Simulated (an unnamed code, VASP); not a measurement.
# Cross-check of Cr2CdSe4 between VASP and the unnamed code, part 2 of 2

One calculation is typed for both programs; each brings its own data sets. How far apart do they land? The cell is taken from a series of runs on this material, whose earlier steps may have relaxed, scaled, displaced or heated it; both programs get it as it stands.

VASP 6.6.1 and the unnamed code.

So far: The starting structure; the unnamed code: relaxation of cell and atoms, PBE with D3(BJ).

## 3. VASP: relaxation of cell and atoms, PBE with D3(BJ)

Level of this step: PBE with D3(BJ), spin-polarised from a ferromagnetic start; plane waves and PAW (Cr_pv, Cd, Se) (VASP).

The same cell, functional, mesh and smearing now go to VASP, with its own data sets.

Lines of VASP's logs that name or quote its potential files are left out.

The input, INCAR:

```
SYSTEM = Cr2CdSe4
PREC = Accurate
ENCUT = 500
EDIFF = 1E-07
NELM = 200
ISMEAR = 0
SIGMA = 0.01
LREAL = .FALSE.
ALGO = Normal
GGA = PE
IVDW = 12
NBANDS = 88
ISPIN = 2
MAGMOM = 2.81 2.81 2.81 2.81 0.01 0.01 -0.07 -0.07 -0.07 -0.07 -0.07 -0.07 -0.07 -0.07
LASPH = .TRUE.
LMAXMIX = 4
LORBIT = 11
LWAVE = .FALSE.
LCHARG = .FALSE.
ISIF = 3
IBRION = 2
NSW = 80
EDIFFG = -0.005
GGA_COMPAT = .FALSE.
NELMIN = 4
KPAR = 4
```

The input, POSCAR:

```
Cr2CdSe4
1.0
    0.0000000000      5.3700000000      5.3700000000
    5.3700000000      0.0000000000      5.3700000000
    5.3700000000      5.3700000000      0.0000000000
Cr Cd Se
4 2 8
Direct
    0.6250000000      0.6250000000      0.6250000000
    0.1250000000      0.6250000000      0.6250000000
    0.6250000000      0.6250000000      0.1250000000
    0.6250000000      0.1250000000      0.6250000000
    0.0000000000      0.0000000000      0.0000000000
    0.2500000000      0.2500000000      0.2500000000
    0.3894000000      0.3894000000      0.3894000000
    0.4182000000      0.8606000000      0.8606000000
    0.3894000000      0.3894000000      0.8318000000
    0.8606000000      0.4182000000      0.8606000000
    0.8318000000      0.3894000000      0.3894000000
    0.8606000000      0.8606000000      0.8606000000
    0.3894000000      0.8318000000      0.3894000000
    0.8606000000      0.8606000000      0.4182000000
```

The input, KPOINTS:

```
Automatic mesh
0
Gamma
6 6 6
0 0 0
```

PAW data sets: Cr_pv, Cd and Se (PBE family, release 64).

Started as:

```
mpirun -np 4 vasp_std
```

Numbers of over 12 decimals in the logs are rounded to 6 here.

The log of the run:

```text
[banner, memory and clock lines left out]
running    4 mpi-ranks, on    1 nodes
 distrk:  each k-point on    1 cores,    4 groups
 distr:  one band on    1 cores,    1 groups

 POSCAR found type information on POSCAR CrCdSe
 POSCAR found :  3 types and      14 ions
 LDA part: xc-table for (Slater+PW92), standard interpolation
 POSCAR, INCAR and KPOINTS ok, starting setup
 FFT: planning ... GRIDC
 FFT: planning ... GRID_SOFT
 FFT: planning ... GRID
 WAVECAR not read
 entering main loop
       N       E                     dE             d eps       ncg     rms          rms(c)
DAV:   1     0.113083814921E+04    0.11308E+04   -0.57828E+04  6320   0.127E+03
DAV:   2     0.212167778558E+02   -0.11096E+04   -0.10444E+04  5984   0.352E+02
DAV:   3    -0.786951634144E+02   -0.99912E+02   -0.97122E+02  6656   0.108E+02
DAV:   4    -0.814835830149E+02   -0.27884E+01   -0.27768E+01  6400   0.167E+01
DAV:   5    -0.815348221123E+02   -0.51239E-01   -0.51224E-01  7640   0.222E+00    0.252E+01
DAV:   6    -0.814364477737E+02    0.98374E-01   -0.49726E+01  6248   0.395E+01    0.289E+01
DAV:   7    -0.755595997721E+02    0.58768E+01   -0.23513E+01  6312   0.356E+01    0.122E+01
DAV:   8    -0.754674388967E+02    0.92161E-01   -0.27603E+00  6208   0.573E+00    0.511E+00
DAV:   9    -0.754250955106E+02    0.42343E-01   -0.42887E-01  6904   0.326E+00    0.167E+00
DAV:  10    -0.754245992542E+02    0.49626E-03   -0.90171E-02  6280   0.141E+00    0.629E-01
DAV:  11    -0.754246514369E+02   -0.52183E-04   -0.71248E-03  7336   0.343E-01    0.283E-01
DAV:  12    -0.754252792897E+02   -0.62785E-03   -0.15841E-03  6448   0.147E-01    0.136E-01
DAV:  13    -0.754254436620E+02   -0.16437E-03   -0.12705E-04  6752   0.393E-02    0.616E-02
DAV:  14    -0.754255288489E+02   -0.85187E-04   -0.78007E-05  6144   0.271E-02    0.246E-02
DAV:  15    -0.754255420983E+02   -0.13249E-04   -0.16282E-05  6592   0.119E-02    0.907E-03
DAV:  16    -0.754255448370E+02   -0.27387E-05   -0.39241E-06  6048   0.501E-03    0.399E-03
DAV:  17    -0.754255460827E+02   -0.12457E-05   -0.12618E-06  6024   0.348E-03    0.213E-03
DAV:  18    -0.754255462240E+02   -0.14132E-06   -0.15778E-07  5208   0.129E-03    0.863E-04
DAV:  19    -0.754255462766E+02   -0.52596E-07   -0.23531E-08  4024   0.561E-04
   1 F= -.81297107E+02 E0= -.81297107E+02  d E =-.812971E+02  mag=    12.0000
[...]
2 F= -.81312031E+02 E0= -.81312031E+02  d E =-.149239E-01  mag=    12.0000
[...]
3 F= -.81314710E+02 E0= -.81314710E+02  d E =-.176034E-01  mag=    12.0000
[...]
4 F= -.81316619E+02 E0= -.81316619E+02  d E =-.190828E-02  mag=    12.0000
 trial-energy change:   -0.001908  1 .order   -0.001916   -0.003110   -0.000723
 step:   1.2381(harm=  1.2304)  dis= 0.00296  next Energy=   -81.316731 (dE=-0.202E-02)
 bond charge predicted
       N       E                     dE             d eps       ncg     rms          rms(c)
DAV:   1    -0.753922891025E+02   -0.59769E-02   -0.22812E-02  5840   0.750E-01    0.262E-01
DAV:   2    -0.753920940488E+02    0.19505E-03   -0.57191E-03  6120   0.527E-01    0.274E-01
DAV:   3    -0.753914373816E+02    0.65667E-03   -0.10110E-03  6056   0.261E-01    0.663E-02
DAV:   4    -0.753914140670E+02    0.23315E-04   -0.16107E-04  6104   0.304E-02    0.474E-02
DAV:   5    -0.753914032637E+02    0.10803E-04   -0.21619E-05  6360   0.286E-02    0.255E-02
DAV:   6    -0.753914001160E+02    0.31477E-05   -0.37797E-06  6288   0.833E-03    0.856E-03
DAV:   7    -0.753913994978E+02    0.61821E-06   -0.11702E-06  6576   0.476E-03    0.281E-03
DAV:   8    -0.753913995120E+02   -0.14248E-07   -0.18945E-07  4600   0.249E-03
   5 F= -.81316728E+02 E0= -.81316728E+02  d E =-.201784E-02  mag=    12.0000
 curvature:  -0.66 expect dE=-0.291E-06 dE for cont linesearch -0.782E-07
 trial: gam= 0.00339 g(F)=  0.314E-06 g(S)=  0.129E-06 ort =-0.205E-04 (trialstep = 0.100E+01)
 search vector abs. value=  0.344E-06
 reached required accuracy - stopping structural energy minimisation
```

Parts of OUTCAR (step 3):

```text
ion  position               nearest neighbor table
   1  0.625  0.625  0.625-   8 2.54   9 2.54  10 2.54  11 2.54  13 2.54  14 2.54
   2  0.125  0.625  0.625-   7 2.54  12 2.54  10 2.54   9 2.54  13 2.54  14 2.54
   3  0.625  0.625  0.125-   7 2.54  12 2.54  10 2.54  11 2.54   8 2.54  13 2.54
   4  0.625  0.125  0.625-   7 2.54  12 2.54   9 2.54  11 2.54   8 2.54  14 2.54
   5  0.000  0.000  0.000-   8 2.59  10 2.59  14 2.59  12 2.59
   6  0.250  0.250  0.250-   9 2.59  11 2.59  13 2.59   7 2.59
   7  0.389  0.389  0.389-   2 2.54   3 2.54   4 2.54   6 2.59
   8  0.418  0.861  0.861-   1 2.54   3 2.54   4 2.54   5 2.59
   9  0.389  0.389  0.832-   1 2.54   2 2.54   4 2.54   6 2.59
  10  0.861  0.418  0.861-   1 2.54   2 2.54   3 2.54   5 2.59
  11  0.832  0.389  0.389-   1 2.54   3 2.54   4 2.54   6 2.59
  12  0.861  0.861  0.861-   2 2.54   3 2.54   4 2.54   5 2.59
  13  0.389  0.832  0.389-   1 2.54   2 2.54   3 2.54   6 2.59
  14  0.861  0.861  0.418-   1 2.54   2 2.54   4 2.54   5 2.59

  LATTYP: Found a face centered cubic cell.
 ALAT       =    10.7400000000

 Subroutine GETGRP returns: Found 48 space group operations
 (whereof 24 operations were pure point group operations)

The static configuration has the point symmetry T_d .
 The point group associated with its full space group is O_h .

 Found     16 irreducible k-points:

   k-points           NKPTS =     16   k-points in BZ     NKDIM =     16   number of bands    NBANDS=     88

   dimension x,y,z NGX =    56 NGY =   56 NGZ =   56
   dimension x,y,z NGXF=   112 NGYF=  112 NGZF=  112

   ENCUT  =  500.0 eV  36.75 Ry    6.06 a.u.  13.85 13.85 13.85*2*pi/ulx,y,z

   NELECT =     120.0000    total number of electrons

 k-points in reciprocal lattice and weights: Automatic mesh
   0.00000000  0.00000000  0.00000000       0.005
   0.16666667  0.00000000  0.00000000       0.037
   0.33333333  0.00000000  0.00000000       0.037
   0.50000000  0.00000000  0.00000000       0.019
   0.16666667  0.16666667  0.00000000       0.028
   0.33333333  0.16666667  0.00000000       0.111
   0.50000000  0.16666667  0.00000000       0.111
  -0.33333333  0.16666667  0.00000000       0.111
  -0.16666667  0.16666667  0.00000000       0.056
[...]
-0.33333333  0.33333333  0.16666667       0.111
  -0.33333333  0.50000000  0.16666667       0.056

 Edisp (eV)   -5.93031

 average (electrostatic) potential at core
       1 -72.4003       2 -72.4003       3 -72.4003       4 -72.4003       5 -37.7790
       6 -37.7790       7 -54.1348       8 -54.1348       9 -54.1348      10 -54.1348
      11 -54.1348      12 -54.1348      13 -54.1348      14 -54.1348

 E-fermi :   3.8657

 spin component 1
 k-point     1 :       0.0000    0.0000    0.0000
  band No.  band energies     occupation
    ...
     62       2.9346      1.00000
     63       2.9347      1.00000
     64       3.7789      1.00000
     65       3.7789      1.00000
     66       3.7789      1.00000
     67       5.8318      0.00000
     68       5.8318      0.00000
     69       5.8320      0.00000
     70       5.8708      0.00000
     71       6.1727      0.00000
    ...

 k-point     2 :       0.1667    0.0000    0.0000
  band No.  band energies     occupation
    ...
     62       2.9278      1.00000
     63       2.9456      1.00000
     64       3.4513      1.00000
     65       3.7898      1.00000
     66       3.7898      1.00000
     67       5.2476      0.00000
     68       5.7291      0.00000
     69       5.7292      0.00000
     70       5.9098      0.00000
     71       5.9100      0.00000
    ...

 k-point     3 :       0.3333    0.0000    0.0000
  band No.  band energies     occupation
    ...
     62       3.0924      1.00000
     63       3.0925      1.00000
     64       3.2277      1.00000
     65       3.7136      1.00000
     66       3.7136      1.00000
     67       4.9296      0.00000
     68       5.4090      0.00000
     69       5.4090      0.00000
     70       5.5879      0.00000
     71       5.5881      0.00000
    ...

 k-point     4 :       0.5000    0.0000    0.0000
  band No.  band energies     occupation
    ...
     62       3.2019      1.00000
     63       3.3424      1.00000
     64       3.3425      1.00000
     65       3.5003      1.00000
     66       3.5004      1.00000
     67       4.8307      0.00000
     68       5.2672      0.00000
     69       5.2672      0.00000
     70       5.4624      0.00000
     71       5.4626      0.00000
    ...

 k-point     5 :       0.1667    0.1667    0.0000
  band No.  band energies     occupation
    ...
     62       2.9841      1.00000
     63       2.9841      1.00000
     64       3.2688      1.00000
     65       3.8037      1.00000
     66       3.8037      1.00000
     67       5.0777      0.00000
     68       5.6957      0.00000
     69       5.6957      0.00000
     70       5.7775      0.00000
     71       5.9393      0.00000
    ...

 k-point     6 :       0.3333    0.1667    0.0000
  band No.  band energies     occupation
    ...
     62       3.0581      1.00000
     63       3.0910      1.00000
     64       3.1654      1.00000
     65       3.7526      1.00000
     66       3.7838      1.00000
     67       4.8373      0.00000
     68       5.3032      0.00000
     69       5.3957      0.00000
     70       5.5390      0.00000
     71       5.7641      0.00000
    ...

 Edisp (eV)   -5.92533

  Total       0.00353     0.00353     0.00353     0.00000     0.00000     0.00000
  in kB       0.01845     0.01845     0.01845     0.00000     0.00000     0.00000
  external pressure =        0.02 kB  Pullay stress =        0.00 kB

  energy-cutoff  :      500.00
  volume of cell :      306.94
      direct lattice vectors                 reciprocal lattice vectors
     0.000000000  5.353978952  5.353978952    -0.093388488  0.093388488  0.093388488
     5.353978952 -0.000000000  5.353978952     0.093388488 -0.093388488  0.093388488
     5.353978952  5.353978952 -0.000000000     0.093388488  0.093388488 -0.093388488

 POSITION                                       TOTAL-FORCE (eV/Angst)
 -----------------------------------------------------------------------------------
      6.69247      6.69247      6.69247        -0.000000     -0.000000     -0.000000
      6.69247      4.01548      4.01548        -0.000000     -0.000000     -0.000000
      4.01548      4.01548      6.69247        -0.000000     -0.000000     -0.000000
      4.01548      6.69247      4.01548        -0.000000     -0.000000     -0.000000
      0.00000      0.00000      0.00000        -0.000000     -0.000000     -0.000000
      2.67699      2.67699      2.67699        -0.000000     -0.000000     -0.000000
      4.17726      4.17726      4.17726        -0.000520     -0.000520     -0.000520
      9.20769      6.85425      6.85425         0.000520     -0.000520     -0.000520
      6.53070      6.53070      4.17726         0.000520      0.000520     -0.000520
      6.85425      9.20769      6.85425        -0.000520      0.000520     -0.000520
      4.17726      6.53070      6.53070        -0.000520      0.000520      0.000520
      9.20769      9.20769      9.20769         0.000520      0.000520      0.000520
      6.53070      4.17726      6.53070         0.000520     -0.000520      0.000520
      6.85425      6.85425      9.20769        -0.000520     -0.000520      0.000520
 -----------------------------------------------------------------------------------
    total drift:                                0.000000      0.000000      0.000000

  FREE ENERGIE OF THE ION-ELECTRON SYSTEM (eV)
  ---------------------------------------------------
  free  energy   TOTEN  =       -81.3167282092 eV

  energy  without entropy=      -81.3167282092  energy(sigma->0) =      -81.31672821

 reached required accuracy - stopping structural energy minimisation

 total charge
# of ion       s       p       d       tot
------------------------------------------
    1        0.278   6.258   4.073  10.609
    2        0.278   6.258   4.073  10.609
    3        0.278   6.258   4.073  10.609
    4        0.278   6.258   4.073  10.609
    5        0.462   0.333   9.545  10.340
    6        0.462   0.333   9.545  10.340
    7        1.445   2.413   0.037   3.895
    8        1.445   2.413   0.037   3.895
    9        1.445   2.413   0.037   3.895
   10        1.445   2.413   0.037   3.895
   11        1.445   2.413   0.037   3.895
   12        1.445   2.413   0.037   3.895
   13        1.445   2.413   0.037   3.895
   14        1.445   2.413   0.037   3.895
--------------------------------------------------
tot         13.597  45.003  35.678  94.278

 magnetization (x)
# of ion       s       p       d       tot
------------------------------------------
    1        0.045   0.042   2.875   2.961
    2        0.045   0.042   2.875   2.961
    3        0.045   0.042   2.875   2.961
    4        0.045   0.042   2.875   2.961
    5        0.013   0.011  -0.004   0.020
    6        0.013   0.011  -0.004   0.020
    7       -0.005  -0.087   0.012  -0.081
    8       -0.005  -0.087   0.012  -0.081
    9       -0.005  -0.087   0.012  -0.081
   10       -0.005  -0.087   0.012  -0.081
   11       -0.005  -0.087   0.012  -0.081
   12       -0.005  -0.087   0.012  -0.081
   13       -0.005  -0.087   0.012  -0.081
   14       -0.005  -0.087   0.012  -0.081
--------------------------------------------------
tot          0.164  -0.509  11.585  11.240

[... 6 further parts left out ...]
```

CONTCAR:

```
Cr2CdSe4
   1.00000000000000
     0.0000000000000000    5.3539789521493608    5.3539789521493608
     5.3539789521493608   -0.0000000000000000    5.3539789521493608
     5.3539789521493608    5.3539789521493608   -0.0000000000000000
  Cr              Cd              Se
     4     2     8
Direct
     0.6250000000000000    0.6250000000000000    0.6250000000000000
     0.1250000000000000    0.6250000000000000    0.6250000000000000
     0.6250000000000000    0.6250000000000000    0.1250000000000000
     0.6250000000000000    0.1250000000000000    0.6250000000000000
     0.0000000000000000    0.0000000000000000    0.0000000000000000
     0.2500000000000000    0.2500000000000000    0.2500000000000000
     0.3901078303911980    0.3901078303911980    0.3901078303911980
     0.4203234911735869    0.8598921696088019    0.8598921696088019
     0.3901078303911980    0.3901078303911980    0.8296765088264130
     0.8598921696088019    0.4203234911735869    0.8598921696088019
     0.8296765088264130    0.3901078303911980    0.3901078303911980
     0.8598921696088019    0.8598921696088019    0.8598921696088019
     0.3901078303911980    0.8296765088264130    0.3901078303911980
     0.8598921696088019    0.8598921696088019    0.4203234911735869
```

The magnetic state follows from one typed start and may not be the lowest. The run keeps the 48 symmetry operations of its start, so it cannot find a distortion of lower symmetry.

## 4. Differences

Known differences besides the potentials themselves: VASP starts from the moments at which the unnamed code ended; the data sets hold 224 valence electrons in the unnamed code (on its default PAW (the set named soft_2) files) and 120 in VASP; the cutoff is 420 eV in the unnamed code and 500 eV in VASP; site moments are counted in spheres of each program's own size. Total energies have different zeros and are not compared.

The two programs side by side:

```
                                         quantity  unnamed   VASP  difference
                                      volume (Å³)  306.27  306.94     -0.22 %
edge a after relaxation, in the typed setting (Å)   7.566   7.572     -0.07 %
                                total moment (μB)   12.00   12.00        0.00
                               moment on Cr1 (μB)    2.81    2.96       -0.15
                               moment on Cr2 (μB)    2.81    2.96       -0.15
                               moment on Cr3 (μB)    2.81    2.96       -0.15
                               moment on Cr4 (μB)    2.81    2.96       -0.15
                               moment on Se8 (μB)   -0.07   -0.08       +0.01
                               moment on Se7 (μB)   -0.07   -0.08       +0.01
                              moment on Se10 (μB)   -0.07   -0.08       +0.01
                               moment on Se9 (μB)   -0.07   -0.08       +0.01
```

## 5. Results

| Item | Value |
| --- | --- |
| difference in volume (relaxation of cell and atoms, PBE with D3(BJ)) | -0.22 % |

What this shows: The difference in volume is -0.22 % (relaxation of cell and atoms, PBE with D3(BJ)), within the 1.2 % picked in this series as the mark of a large difference, as far as the stopping tolerances let one tell. The data sets hold unlike numbers of valence electrons (224 in the unnamed code and 120 in VASP), so part of the differences may come from the potentials. How closely two codes agree says nothing of how well the functional describes the real material.

[Lines on the potential files, build, host, timing and source positions are cut from VASP's logs without a mark.]

[Logs are printed without paths, hosts, clocks, repeated set-up lines and the standing remarks that a program may print on its own settings, such as how far it seeks lower states.]

[Hosts, paths, dates, database ids (printed as entryN), source tags and the programs' standing remarks are cut or masked in the printed files.]

[VASP runs that did not converge can be left out without a line of their own.]
